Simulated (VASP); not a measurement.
# LuPd (Pm-3m) in VASP: relaxation of cell and atoms with r2SCAN

Aim: the relaxation of cell and atoms of LuPd with r2SCAN.

All numbers are computed with VASP 6.6.1; they aren't measurements. Logs are shortened: lines on timing, memory, paths and dates and some standing lists are left out, and cuts for length are marked.

## Step 1: The cell of the first run

Symmetry: Pm-3m, No. 221, cubic system. The conventional cell has a = 3.415 Å, b = 3.415 Å, c = 3.415 Å, α = 90.00°, β = 90.00°, γ = 90.00°. Lu (site symmetry m-3m) has 8 Pd at 2.96 Å and 6 Lu at 3.42 Å within 3.9 Å. Within 3.9 Å of Pd (site symmetry m-3m) lie 8 Lu at 2.96 Å and 6 Pd at 3.42 Å.

## Step 2: Relaxation of cell and atoms, r2SCAN

The input, POSCAR:

```
LuPd
1.0
    3.4150000000      0.0000000000      0.0000000000
    0.0000000000      3.4150000000      0.0000000000
    0.0000000000      0.0000000000      3.4150000000
Lu Pd
1 1
Direct
    0.0000000000      0.0000000000      0.0000000000
    0.5000000000      0.5000000000      0.5000000000
```

The input, INCAR.step1:

```
SYSTEM = LuPd
  ALGO = Normal
  EDIFF = 1E-4
  ENCUT = 600
  GGA = PE
  ISMEAR = -1
  LASPH = .True.
  LCHARG = .False.
  LREAL = .False.
  LWAVE = .True.
  NELM = 80
  PREC = Accurate
  SIGMA = 0.05
```

The input, INCAR.step2:

```
SYSTEM = LuPd
  ALGO = Normal
  EDIFF = 1E-6
  EDIFFG = -0.01
  ENCUT = 600
  IBRION = 2
  ISIF = 3
  ISMEAR = -1
  ISTART = 1
  LASPH = .True.
  LCHARG = .False.
  LMIXTAU = .True.
  LREAL = .False.
  LWAVE = .False.
  METAGGA = R2SCAN
  NELM = 80
  NSW = 60
  PREC = Accurate
  SIGMA = 0.05
```

The input, KPOINTS:

```
k-points
0
Gamma
  7 7 7
  0 0 0
```

Potentials or basis: VASP PAW PBE potentials, release 64 (Lu, Pd).

Run with:

```
$ cat potpaw_PBE.64/Lu/POTCAR potpaw_PBE.64/Pd/POTCAR > POTCAR
$ cp INCAR.step1 INCAR
$ mpirun -np 1 vasp_std > vasp.out
$ cp INCAR.step2 INCAR
$ mpirun -np 1 vasp_std > vasp.out
```

OUTCAR:

```text
SYSTEM = LuPd
   EDIFF = 1E-6
   EDIFFG = -0.01
   ENCUT = 600
   IBRION = 2
   ISIF = 3
   ISMEAR = -1
   ISTART = 1
   LASPH = .True.
   LREAL = .False.
   METAGGA = R2SCAN
   NELM = 80
   NSW = 60
   PREC = Accurate

 ion  position               nearest neighbor table
   1  0.000  0.000  0.000-   2 2.96   2 2.96   2 2.96   2 2.96   2 2.96   2 2.96   2 2.96   2 2.96

   2  0.500  0.500  0.500-   1 2.96   1 2.96   1 2.96   1 2.96   1 2.96   1 2.96   1 2.96   1 2.96

  LATTYP: Found a simple cubic cell.
 ALAT       =     3.4150000000

  Lattice vectors:

 A1 = (   3.4150000000,   0.0000000000,   0.0000000000)
 A2 = (   0.0000000000,   3.4150000000,   0.0000000000)
 A3 = (   0.0000000000,   0.0000000000,   3.4150000000)

Analysis of symmetry for initial positions (statically):
=====================================================================
 Subroutine PRICEL returns:
 Original cell was already a primitive cell.

 Routine SETGRP: Setting up the symmetry group for a
 simple cubic supercell.

 Subroutine GETGRP returns: Found 48 space group operations
 (whereof 48 operations were pure point group operations)
 out of a pool of 48 trial point group operations.

The static configuration has the point symmetry O_h .

Analysis of symmetry for dynamics (positions and initial velocities):
=====================================================================
 Subroutine PRICEL returns:
 Original cell was already a primitive cell.

 Routine SETGRP: Setting up the symmetry group for a
 simple cubic supercell.

 Subroutine GETGRP returns: Found 48 space group operations
 (whereof 48 operations were pure point group operations)
 out of a pool of 48 trial point group operations.

The dynamic configuration has the point symmetry O_h .

 Subroutine INISYM returns: Found 48 space group operations
 (whereof 48 operations are pure point group operations),
 and found     1 'primitive' translations

----------------------------------------------------------------------------------------

                                     Primitive cell

  volume of cell :      39.8265

  direct lattice vectors                    reciprocal lattice vectors
     3.415000000  0.000000000  0.000000000     0.292825769  0.000000000  0.000000000
     0.000000000  3.415000000  0.000000000     0.000000000  0.292825769  0.000000000
     0.000000000  0.000000000  3.415000000     0.000000000  0.000000000  0.292825769

  length of vectors
     3.415000000  3.415000000  3.415000000     0.292825769  0.292825769  0.292825769

  position of ions in fractional coordinates (direct lattice)
     0.000000000  0.000000000  0.000000000
     0.500000000  0.500000000  0.500000000

  ion indices of the primitive-cell ions
   primitive index   ion index
                 1           1
                 2           2

----------------------------------------------------------------------------------------

 KPOINTS: k-points

Automatic generation of k-mesh.
 Grid dimensions read from file:
 generate k-points for:    7    7    7

 Generating k-lattice:

  Cartesian coordinates                     Fractional coordinates (reciprocal lattice)
     0.041832253  0.000000000  0.000000000     0.142857143  0.000000000  0.000000000
     0.000000000  0.041832253  0.000000000     0.000000000  0.142857143  0.000000000
     0.000000000  0.000000000  0.041832253     0.000000000  0.000000000  0.142857143

  Length of vectors
     0.041832253  0.041832253  0.041832253

  Shift w.r.t. Gamma in fractional coordinates (k-lattice)
     0.000000000  0.000000000  0.000000000

 Subroutine IBZKPT returns following result:
 ===========================================

 Found     20 irreducible k-points:

 Following reciprocal coordinates:
            Coordinates               Weight
  0.000000  0.000000  0.000000      1.000000
  0.142857  0.000000  0.000000      6.000000
  0.285714  0.000000  0.000000      6.000000
  0.428571  0.000000  0.000000      6.000000
  0.142857  0.142857  0.000000     12.000000
  0.285714  0.142857  0.000000     24.000000
[... 12 lines left out ...]
  0.428571  0.428571  0.285714     24.000000
  0.428571  0.428571  0.428571      8.000000
   k-points           NKPTS =     20   k-points in BZ     NKDIM =     20   number of bands    NBANDS=     21
   number of dos      NEDOS =    301   number of ions     NIONS =      2
   total plane-waves  NPLWV =  21952
   dimension x,y,z NGX =    28 NGY =   28 NGZ =   28
   dimension x,y,z NGXF=    56 NGYF=   56 NGZF=   56
   ions per type =               1   1
   NGX,Y,Z   is equivalent  to a cutoff of  13.63, 13.63, 13.63 a.u.
   NGXF,Y,Z  is equivalent  to a cutoff of  27.26, 27.26, 27.26 a.u.
 SYSTEM =  LuPd
   PREC   = accura    normal or accurate (medium, high low for compatibility)
   ISTART =      1    job   : 0-new  1-cont  2-samecut
   ICHARG =      0    charge: 1-file 2-atom 10-const
   ISPIN  =      1    spin polarized calculation?
   LNONCOLLINEAR =      F non collinear calculations
   LSORBIT =      F    spin-orbit coupling
   LASPH  =      T    aspherical Exc in radial PAW
   ENCUT  =  600.0 eV  44.10 Ry    6.64 a.u.   6.82  6.82  6.82*2*pi/ulx,y,z
   NELM   =     80;   NELMIN=  2; NELMDL=  0     # of ELM steps
   EDIFF  = 0.1E-05   stopping-criterion for ELM
   LREAL  =      F    real-space projection
   EDIFFG = -.1E-01   stopping-criterion for IOM
   NSW    =     60    number of steps for IOM
   IBRION =      2    ionic relax: 0-MD 1-quasi-New 2-CG
   NFREE  =      1    steps in history (QN), initial steepest desc. (CG)
   ISIF   =      3    stress and relaxation
   ISYM   =      2    0-nonsym 1-usesym 2-fastsym
   POTIM  = 0.5000    time-step for ionic-motion
   TEBEG  =    0.0;   TEEND  =   0.0 temperature during run
   PSTRESS=    0.0 pullay stress
   NELECT =      35.0000    total number of electrons
   NUPDOWN=      -1.0000    fix difference up-down
   EMIN   =  10.00;   EMAX   =-10.00  energy-range for DOS
   EFERMI =   0.00;   METHOD = LEGACY
   ISMEAR =    -1;   SIGMA  =   0.05  broadening in eV -4-tet -1-fermi 0-gaus
   EFERMI_NEDOS =   21; number of points for ismear=-14 and -15
   IALGO  =     38    algorithm
   IMIX   =      4    mixing-type and parameters
     AMIX     =   0.40;   BMIX     =  1.00
     AMIX_MAG =   1.60;   BMIX_MAG =  1.00
  volume/ion in A,a.u.               =      19.91       134.38
  Fermi-wavevector in a.u.,A,eV,Ry     =   1.568099  2.963277 33.455834  2.458934
  Thomas-Fermi vector in A             =   2.670181
   LORBIT       =      0    0 simple, 1 ext, 2 COOP (PROOUT), +10 PAW based schemes
   METAGGA = R2SCAN    functional components
   LHFCALC =     F    Hartree Fock is set to
   AEXX    =    0.0000 exact exchange contribution
   IVDW    =     0    specifies the selected vdW correction
   LEPSILON=     F    determine dielectric tensor
   LRPA    =     F    only Hartree local field effects (RPA)
 conjugate gradient relaxation of ions
 non-spin polarized calculation
  energy-cutoff  :      600.00
  volume of cell :       39.83
 maximum number of plane-waves:      1357
 NGX is ok and might be reduce to    28
   NGX = 13   NGY = 13   NGZ = 13

--------------------------------------- Ionic step        1  -------------------------------------------

 number of electron      35.0000009 magnetization

 Free energy of the ion-electron system (eV)
  ---------------------------------------------------
  ext. energy  EPLUGINS =         0.00000000
  ---------------------------------------------------
  free energy    TOTEN  =       -62.90210348 eV

  energy without entropy =      -62.88390659  energy(sigma->0) =      -62.89300504

------------------------ aborting loop because EDIFF is reached ----------------------------------------

  FORCE on cell =-STRESS in cart. coord.  units (eV):
  Direction    XX          YY          ZZ          XY          YZ          ZX
  --------------------------------------------------------------------------------------
  -------------------------------------------------------------------------------------
  Total        0.3104103      0.3104103      0.3104103     -0.0000000     -0.0000000      0.0000000
  in kB       12.4874728     12.4874728     12.4874728     -0.0000000     -0.0000000      0.0000000
  external PRESSURE =      12.4874728 kB  Pullay stress =       0.0000000 kB

 VOLUME and BASIS-vectors are now :
 -----------------------------------------------------------------------------
  energy-cutoff  :      600.00
  volume of cell :       39.83
      direct lattice vectors                 reciprocal lattice vectors
     3.415000000  0.000000000  0.000000000     0.292825769  0.000000000  0.000000000
     0.000000000  3.415000000  0.000000000     0.000000000  0.292825769  0.000000000
     0.000000000  0.000000000  3.415000000     0.000000000  0.000000000  0.292825769
[... 73 lines left out ...]
 POSITION                                       TOTAL-FORCE (eV/Angst)
 -----------------------------------------------------------------------------------
      0.00000      0.00000      0.00000         0.000000      0.000000      0.000000
      1.71584      1.71584      1.71584        -0.000000     -0.000000      0.000000
 -----------------------------------------------------------------------------------
    total drift:                               -0.000000      0.000000      0.000000

  FREE ENERGIE OF THE ION-ELECTRON SYSTEM (eV)
  ---------------------------------------------------
  free  energy   TOTEN  =       -62.9046737078 eV

  energy  without entropy=      -62.8872049732  energy(sigma->0) =      -62.89593934

--------------------------------------- Ionic step        4  -------------------------------------------

 number of electron      34.9999998 magnetization

 Free energy of the ion-electron system (eV)
  ---------------------------------------------------
  ext. energy  EPLUGINS =         0.00000000
  ---------------------------------------------------
  free energy    TOTEN  =       -62.90464340 eV

  energy without entropy =      -62.88704743  energy(sigma->0) =      -62.89584542

 E-fermi :   5.5357     XC(G=0): -13.0311

 val. band max:        5.5139070718   @ k =   0.4286   0.2857   0.2857
 cond. band min:       5.6279294072   @ k =   0.4286   0.4286   0.2857
 fundamental gap:      0.1140223354
 Fermi energy:         5.5357105359

 k-point     1 :       0.0000    0.0000    0.0000
  band No.  band energies     occupation
      1     -52.4062      2.00000
      2     -22.2970      2.00000
      3     -22.2970      2.00000
      4     -22.2970      2.00000
      5      -1.6447      2.00000
      6       0.4056      2.00000
[... 13 lines left out ...]
     20      11.7734      0.00000
     21      11.7734      0.00000
[... 476 lines left out ...]
 POSITION                                       TOTAL-FORCE (eV/Angst)
 -----------------------------------------------------------------------------------
      0.00000      0.00000      0.00000         0.000000      0.000000      0.000000
      1.71437      1.71437      1.71437        -0.000000     -0.000000      0.000000
 -----------------------------------------------------------------------------------
    total drift:                               -0.000000      0.000000      0.000000

  FREE ENERGIE OF THE ION-ELECTRON SYSTEM (eV)
  ---------------------------------------------------
  free  energy   TOTEN  =       -62.9046434037 eV

  energy  without entropy=      -62.8870474322  energy(sigma->0) =      -62.89584542

 reached required accuracy - stopping structural energy minimisation
```

It took 4.5 min on 1 thread of Intel Xeon Platinum 8375C at 2.90GHz (Ice Lake), shared host; peak memory 0.19 GiB.

What came out:

| Quantity | Value |
| --- | --- |
| Free energy | -62.9046 eV |
| Relaxed volume | 20.15 Å³/atom |
| Relaxed cell | a = 3.429 Å, b = 3.429 Å, c = 3.429 Å, α = 90.00°, β = 90.00°, γ = 90.00° |
| Space group after relaxing (to 0.1 Å) | Pm-3m (No. 221) |
| Energy gained by relaxing | 1.3 meV/atom |
| Ionic steps | 4 |
| Pressure after relaxing | 0.0 GPa |
| Band gap on the k mesh | zero (an odd number of electrons rules out a gap without spin polarisation) |

Step by step:
| step | energy change (eV) | largest force (eV/Å) | pressure (GPa) | volume (Å³) |
| --- | --- | --- | --- | --- |
| 1 | 0.0000 | 0.0000 | 1.25 | 39.83 |
| 2 | -0.0016 | 0.0000 | -1.07 | 40.73 |
| 3 | -0.0026 | 0.0000 | -0.26 | 40.41 |
| 4 | -0.0025 | 0.0000 | 0.02 | 40.31 |

Final structure:
```
Lu Pd
1.0
     3.42873    0.00000    0.00000
     0.00000    3.42873    0.00000
     0.00000    0.00000    3.42873
Lu Pd
1 1
Cartesian
  0.0000 0.0000 0.0000
  1.7144 1.7144 1.7144
```

Levels at points of the mesh, in eV from the Fermi level:
| k point | band 15 | band 16 | band 17 | band 18 | band 19 | band 20 |
| --- | --- | --- | --- | --- | --- | --- |
| (0.00, 0.00, 0.00) | -2.81 | -2.81 | -2.81 | 2.07 | 2.07 | 6.24 |

Caveat: the PAW data sets were made with another functional, which shifts forces and pressure a little; spin-orbit coupling is left out, which moves the levels of the heavy elements.

The gap in the log of VASP goes by the Fermi energy; the results here count the filled bands.